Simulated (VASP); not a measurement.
# ZrTi (P-6m2) in VASP: single point with LDA

Aim: the single point of ZrTi with LDA.

Program: VASP 6.6.1. These are calculated values, not measurements. Logs are shortened: lines on timing, memory, paths and dates and some standing lists are left out, and cuts for length are marked.

### 1 The cell of the first run

Symmetry: P-6m2, No. 187, hexagonal system. Conventional cell: a = 3.109 Å, b = 3.109 Å, c = 4.920 Å, α = 90.00°, β = 90.00°, γ = 120.00°. Zr (site symmetry -6m2) has 6 Ti at 3.05 Å and 6 Zr at 3.11 Å within 4.0 Å. Ti (site symmetry -6m2) has 6 Zr at 3.05 Å and 6 Ti at 3.11 Å within 4.0 Å.

### 2 Single point, LDA

Contents of INCAR:

```
  PREC = Accurate
  ENCUT = 500
  EDIFF = 1E-6
  ISMEAR = -1
  SIGMA = 0.1
  LREAL = False
  LASPH = True
  NELM = 120
  ALGO = Normal
  ISIF = 2
  LWAVE = False
  LCHARG = True
  GGA = CA
  LELF = True
  LVHAR = True
  NBANDS = 19
  GGA_COMPAT = False
```

Contents of KPOINTS:

```
regular mesh
0
Gamma
  16 16 9
```

Contents of POSCAR:

```
ZrTi
1.0
    3.1089940000      0.0000000000      0.0000000000
   -1.5544970000      2.6924677842      0.0000000000
    0.0000000000      0.0000000000      4.9204670000
Zr Ti
1 1
Direct
    0.0000000000      0.0000000000      0.0000000000
    0.3333333333      0.6666666667      0.5000000000
```

Potentials or basis: VASP PAW LDA potentials, release 64 (Zr_sv, Ti_sv).

Started as:

```bash
cat potpaw_LDA.64/Zr_sv/POTCAR potpaw_LDA.64/Ti_sv/POTCAR > POTCAR
mpirun -np 1 vasp_std > vasp.out
```

OUTCAR:

```text
PREC = Accurate
   ENCUT = 500
   EDIFF = 1E-6
   ISMEAR = -1
   LREAL = False
   LASPH = True
   NELM = 120
   ISIF = 2
   GGA = CA

 ion  position               nearest neighbor table
   1  0.000  0.000  0.000-   2 3.05   2 3.05   2 3.05   2 3.05   2 3.05   2 3.05
   2  0.333  0.667  0.500-   1 3.05   1 3.05   1 3.05   1 3.05   1 3.05   1 3.05

  LATTYP: Found a hexagonal cell.
 ALAT       =     3.1089940000
 C/A-ratio  =     1.5826556758

  Lattice vectors:

 A1 = (   3.1089940000,   0.0000000000,   0.0000000000)
 A2 = (  -1.5544970000,   2.6924677842,   0.0000000000)
 A3 = (   0.0000000000,   0.0000000000,   4.9204670000)

Analysis of symmetry for initial positions (statically):
=====================================================================
 Subroutine PRICEL returns:
 Original cell was already a primitive cell.

 Routine SETGRP: Setting up the symmetry group for a
 hexagonal supercell.

 Subroutine GETGRP returns: Found 12 space group operations
 (whereof 12 operations were pure point group operations)
 out of a pool of 24 trial point group operations.

The static configuration has the point symmetry D_3h.

Analysis of symmetry for dynamics (positions and initial velocities):
=====================================================================
 Subroutine PRICEL returns:
 Original cell was already a primitive cell.

 Routine SETGRP: Setting up the symmetry group for a
 hexagonal supercell.

 Subroutine GETGRP returns: Found 12 space group operations
 (whereof 12 operations were pure point group operations)
 out of a pool of 24 trial point group operations.

The dynamic configuration has the point symmetry D_3h.

 Subroutine INISYM returns: Found 12 space group operations
 (whereof 12 operations are pure point group operations),
 and found     1 'primitive' translations

----------------------------------------------------------------------------------------

                                     Primitive cell

  volume of cell :      41.1886

  direct lattice vectors                    reciprocal lattice vectors
     3.108994000  0.000000000  0.000000000     0.321647453  0.185703243  0.000000000
    -1.554497000  2.692467784  0.000000000     0.000000000  0.371406487  0.000000000
     0.000000000  0.000000000  4.920467000     0.000000000  0.000000000  0.203232742

  length of vectors
     3.108994000  3.108994000  4.920467000     0.371406487  0.371406487  0.203232742

  position of ions in fractional coordinates (direct lattice)
     0.000000000  0.000000000  0.000000000
     0.333333333  0.666666667  0.500000000

  ion indices of the primitive-cell ions
   primitive index   ion index
                 1           1
                 2           2

----------------------------------------------------------------------------------------

 KPOINTS: regular mesh

Automatic generation of k-mesh.
 Grid dimensions read from file:
 generate k-points for:   16   16    9

 Generating k-lattice:

  Cartesian coordinates                     Fractional coordinates (reciprocal lattice)
     0.020102966  0.011606453  0.000000000     0.062500000  0.000000000  0.000000000
     0.000000000  0.023212905  0.000000000     0.000000000  0.062500000  0.000000000
     0.000000000  0.000000000  0.022581416     0.000000000  0.000000000  0.111111111

  Length of vectors
     0.023212905  0.023212905  0.022581416

  Shift w.r.t. Gamma in fractional coordinates (k-lattice)
     0.000000000  0.000000000  0.000000000

 Subroutine IBZKPT returns following result:
 ===========================================

 Found    150 irreducible k-points:

 Following reciprocal coordinates:
            Coordinates               Weight
  0.000000  0.000000  0.000000      1.000000
  0.062500  0.000000  0.000000      6.000000
  0.125000  0.000000  0.000000      6.000000
  0.187500 -0.000000  0.000000      6.000000
  0.250000  0.000000  0.000000      6.000000
  0.312500  0.000000  0.000000      6.000000
[... 16 lines left out ...]
  0.187500  0.187500  0.000000      6.000000
  0.250000  0.187500  0.000000     12.000000
 [... further k-points ...]
   k-points           NKPTS =    150   k-points in BZ     NKDIM =    150   number of bands    NBANDS=     19
   number of dos      NEDOS =    301   number of ions     NIONS =      2
   total plane-waves  NPLWV =  20736
   dimension x,y,z NGX =    24 NGY =   24 NGZ =   36
   dimension x,y,z NGXF=    48 NGYF=   48 NGZF=   72
   ions per type =               1   1
   NGX,Y,Z   is equivalent  to a cutoff of  12.83, 12.83, 12.16 a.u.
   NGXF,Y,Z  is equivalent  to a cutoff of  25.67, 25.67, 24.33 a.u.
 SYSTEM =  unknown system
   PREC   = accura    normal or accurate (medium, high low for compatibility)
   ISTART =      0    job   : 0-new  1-cont  2-samecut
   ICHARG =      2    charge: 1-file 2-atom 10-const
   ISPIN  =      1    spin polarized calculation?
   LNONCOLLINEAR =      F non collinear calculations
   LSORBIT =      F    spin-orbit coupling
   LASPH  =      T    aspherical Exc in radial PAW
   ENCUT  =  500.0 eV  36.75 Ry    6.06 a.u.   5.67  5.67  8.97*2*pi/ulx,y,z
   NELM   =    120;   NELMIN=  2; NELMDL= -5     # of ELM steps
   EDIFF  = 0.1E-05   stopping-criterion for ELM
   LREAL  =      F    real-space projection
   EDIFFG = 0.1E-04   stopping-criterion for IOM
   NSW    =      0    number of steps for IOM
   IBRION =     -1    ionic relax: 0-MD 1-quasi-New 2-CG
   NFREE  =      0    steps in history (QN), initial steepest desc. (CG)
   ISIF   =      2    stress and relaxation
   ISYM   =      2    0-nonsym 1-usesym 2-fastsym
   POTIM  = 0.5000    time-step for ionic-motion
   TEBEG  =    0.0;   TEEND  =   0.0 temperature during run
   PSTRESS=    0.0 pullay stress
   NELECT =      24.0000    total number of electrons
   NUPDOWN=      -1.0000    fix difference up-down
   EMIN   =  10.00;   EMAX   =-10.00  energy-range for DOS
   EFERMI =   0.00;   METHOD = LEGACY
   ISMEAR =    -1;   SIGMA  =   0.10  broadening in eV -4-tet -1-fermi 0-gaus
   EFERMI_NEDOS =   21; number of points for ismear=-14 and -15
   IALGO  =     38    algorithm
   IMIX   =      4    mixing-type and parameters
     AMIX     =   0.40;   BMIX     =  1.00
     AMIX_MAG =   1.60;   BMIX_MAG =  1.00
  volume/ion in A,a.u.               =      20.59       138.98
  Fermi-wavevector in a.u.,A,eV,Ry     =   1.367371  2.583956 25.438857  1.869703
  Thomas-Fermi vector in A             =   2.493429
   LORBIT       =      0    0 simple, 1 ext, 2 COOP (PROOUT), +10 PAW based schemes
   GGA     = CA    functional components
   LHFCALC =     F    Hartree Fock is set to
   AEXX    =    0.0000 exact exchange contribution
   IVDW    =     0    specifies the selected vdW correction
   LEPSILON=     F    determine dielectric tensor
   LRPA    =     F    only Hartree local field effects (RPA)
 non-spin polarized calculation
  energy-cutoff  :      500.00
  volume of cell :       41.19
 maximum number of plane-waves:      1085
 NGX is ok and might be reduce to    24
   NGX = 11   NGY = 11   NGZ = 17

 number of electron      24.0000003 magnetization

 Free energy of the ion-electron system (eV)
  ---------------------------------------------------
  ext. energy  EPLUGINS =         0.00000000
  ---------------------------------------------------
  free energy    TOTEN  =       -17.63926353 eV

  energy without entropy =      -17.55967559  energy(sigma->0) =      -17.59946956

 E-fermi :   8.2837     XC(G=0): -11.4379

 val. band max:        8.2819814759   @ k =   0.3125   0.1875   0.3333
 cond. band min:       8.2857336326   @ k =   0.1250   0.0625   0.2222
 fundamental gap:      0.0037521567
 Fermi energy:         8.2837405458

 k-point     1 :       0.0000    0.0000    0.0000
  band No.  band energies     occupation
      1     -47.9783      2.00000
      2     -39.9699      2.00000
      3     -24.6713      2.00000
      4     -24.4267      2.00000
      5     -24.4267      2.00000
      6     -18.1924      2.00000
[... 11 lines left out ...]
     18       9.8185      0.00000
     19      12.5276      0.00000

 k-point     2 :       0.0625    0.0000    0.0000
  band No.  band energies     occupation
      1     -47.9769      2.00000
      2     -39.9648      2.00000
      3     -24.6692      2.00000
      4     -24.4372      2.00000
      5     -24.4292      2.00000
      6     -18.1876      2.00000
[... 11 lines left out ...]
     18       9.8654      0.00000
     19      12.5444      0.00000

 k-point     3 :       0.1250    0.0000    0.0000
  band No.  band energies     occupation
      1     -47.9728      2.00000
      2     -39.9501      2.00000
      3     -24.6632      2.00000
      4     -24.4672      2.00000
      5     -24.4363      2.00000
      6     -18.1739      2.00000
[... 11 lines left out ...]
     18      10.1717      0.00000
     19      12.5860      0.00000

 k-point     4 :       0.1875   -0.0000    0.0000
  band No.  band energies     occupation
      1     -47.9667      2.00000
      2     -39.9280      2.00000
      3     -24.6543      2.00000
      4     -24.5119      2.00000
      5     -24.4470      2.00000
      6     -18.1533      2.00000
[... 11 lines left out ...]
     18      10.6813      0.00000
     19      12.6345      0.00000

 k-point     5 :       0.2500    0.0000    0.0000
  band No.  band energies     occupation
      1     -47.9595      2.00000
      2     -39.9018      2.00000
      3     -24.6437      2.00000
      4     -24.5642      2.00000
      5     -24.4595      2.00000
      6     -18.1482      2.00000
[... 11 lines left out ...]
     18      11.3744      0.00000
     19      12.6758      0.00000
[... 334 lines left out ...]
      2     -39.8325      2.00000
      3     -24.6780      2.00000
      4     -24.6162      2.00000
      5     -24.5142      2.00000
      6     -18.5490      2.00000
[... 11 lines left out ...]
     18      12.4269      0.00000
     19      13.9052      0.00000

 k-point    22 :       0.4375    0.1250    0.0000
  band No.  band energies     occupation
      1     -47.9392      2.00000
      2     -39.8276      2.00000
      3     -24.6864      2.00000
      4     -24.6142      2.00000
      5     -24.5176      2.00000
      6     -18.5781      2.00000
[... 11 lines left out ...]
     18      12.4202      0.00000
     19      13.9692      0.00000

 k-point    23 :       0.1875    0.1875    0.0000
  band No.  band energies     occupation
      1     -47.9506      2.00000
      2     -39.8693      2.00000
      3     -24.6308      2.00000
      4     -24.6084      2.00000
      5     -24.4951      2.00000
      6     -18.3044      2.00000
[... 11 lines left out ...]
     18      12.4014      0.00000
     19      12.7509      0.00000

 k-point    24 :       0.2500    0.1875    0.0000
  band No.  band energies     occupation
      1     -47.9449      2.00000
      2     -39.8485      2.00000
      3     -24.6373      2.00000
      4     -24.6225      2.00000
      5     -24.5167      2.00000
      6     -18.4059      2.00000
[... 11 lines left out ...]
     18      12.3063      0.00000
     19      13.4992      0.00000

 [... further k-points ...]
[... 5 lines left out ...]
  --------------------------------------------------------------------------------------
  -------------------------------------------------------------------------------------
  Total       -1.9019685     -1.9019685     -1.9615036      0.0000000     -0.0000000      0.0000000
  in kB      -73.9838938    -73.9838938    -76.2997241      0.0000000     -0.0000000      0.0000000
  external PRESSURE =     -74.7558373 kB  Pullay stress =       0.0000000 kB

 VOLUME and BASIS-vectors are now :
 -----------------------------------------------------------------------------
  energy-cutoff  :      500.00
  volume of cell :       41.19
      direct lattice vectors                 reciprocal lattice vectors
     3.108994000  0.000000000  0.000000000     0.321647453  0.185703243  0.000000000
    -1.554497000  2.692467784  0.000000000     0.000000000  0.371406487  0.000000000
     0.000000000  0.000000000  4.920467000     0.000000000  0.000000000  0.203232742

 POSITION                                       TOTAL-FORCE (eV/Angst)
 -----------------------------------------------------------------------------------
      0.00000      0.00000      0.00000         0.000000      0.000000      0.000000
     -0.00000      1.79498      2.46023        -0.000000      0.000000      0.000000
 -----------------------------------------------------------------------------------
    total drift:                                0.000000     -0.000000     -0.000000

  FREE ENERGIE OF THE ION-ELECTRON SYSTEM (eV)
  ---------------------------------------------------
  free  energy   TOTEN  =       -17.6392635289 eV

  energy  without entropy=      -17.5596755852  energy(sigma->0) =      -17.59946956
```

Wall time 71 s (1 thread of Intel Xeon 8481C, shared host); peak memory 0.23 GiB.

Results:

- Free energy: -17.6393 eV
- Pressure: -7.5 GPa
- Band gap on the k mesh: zero (bands 12 and 13 overlap by 1.05 eV)

Caveat: the cell stands under tension.
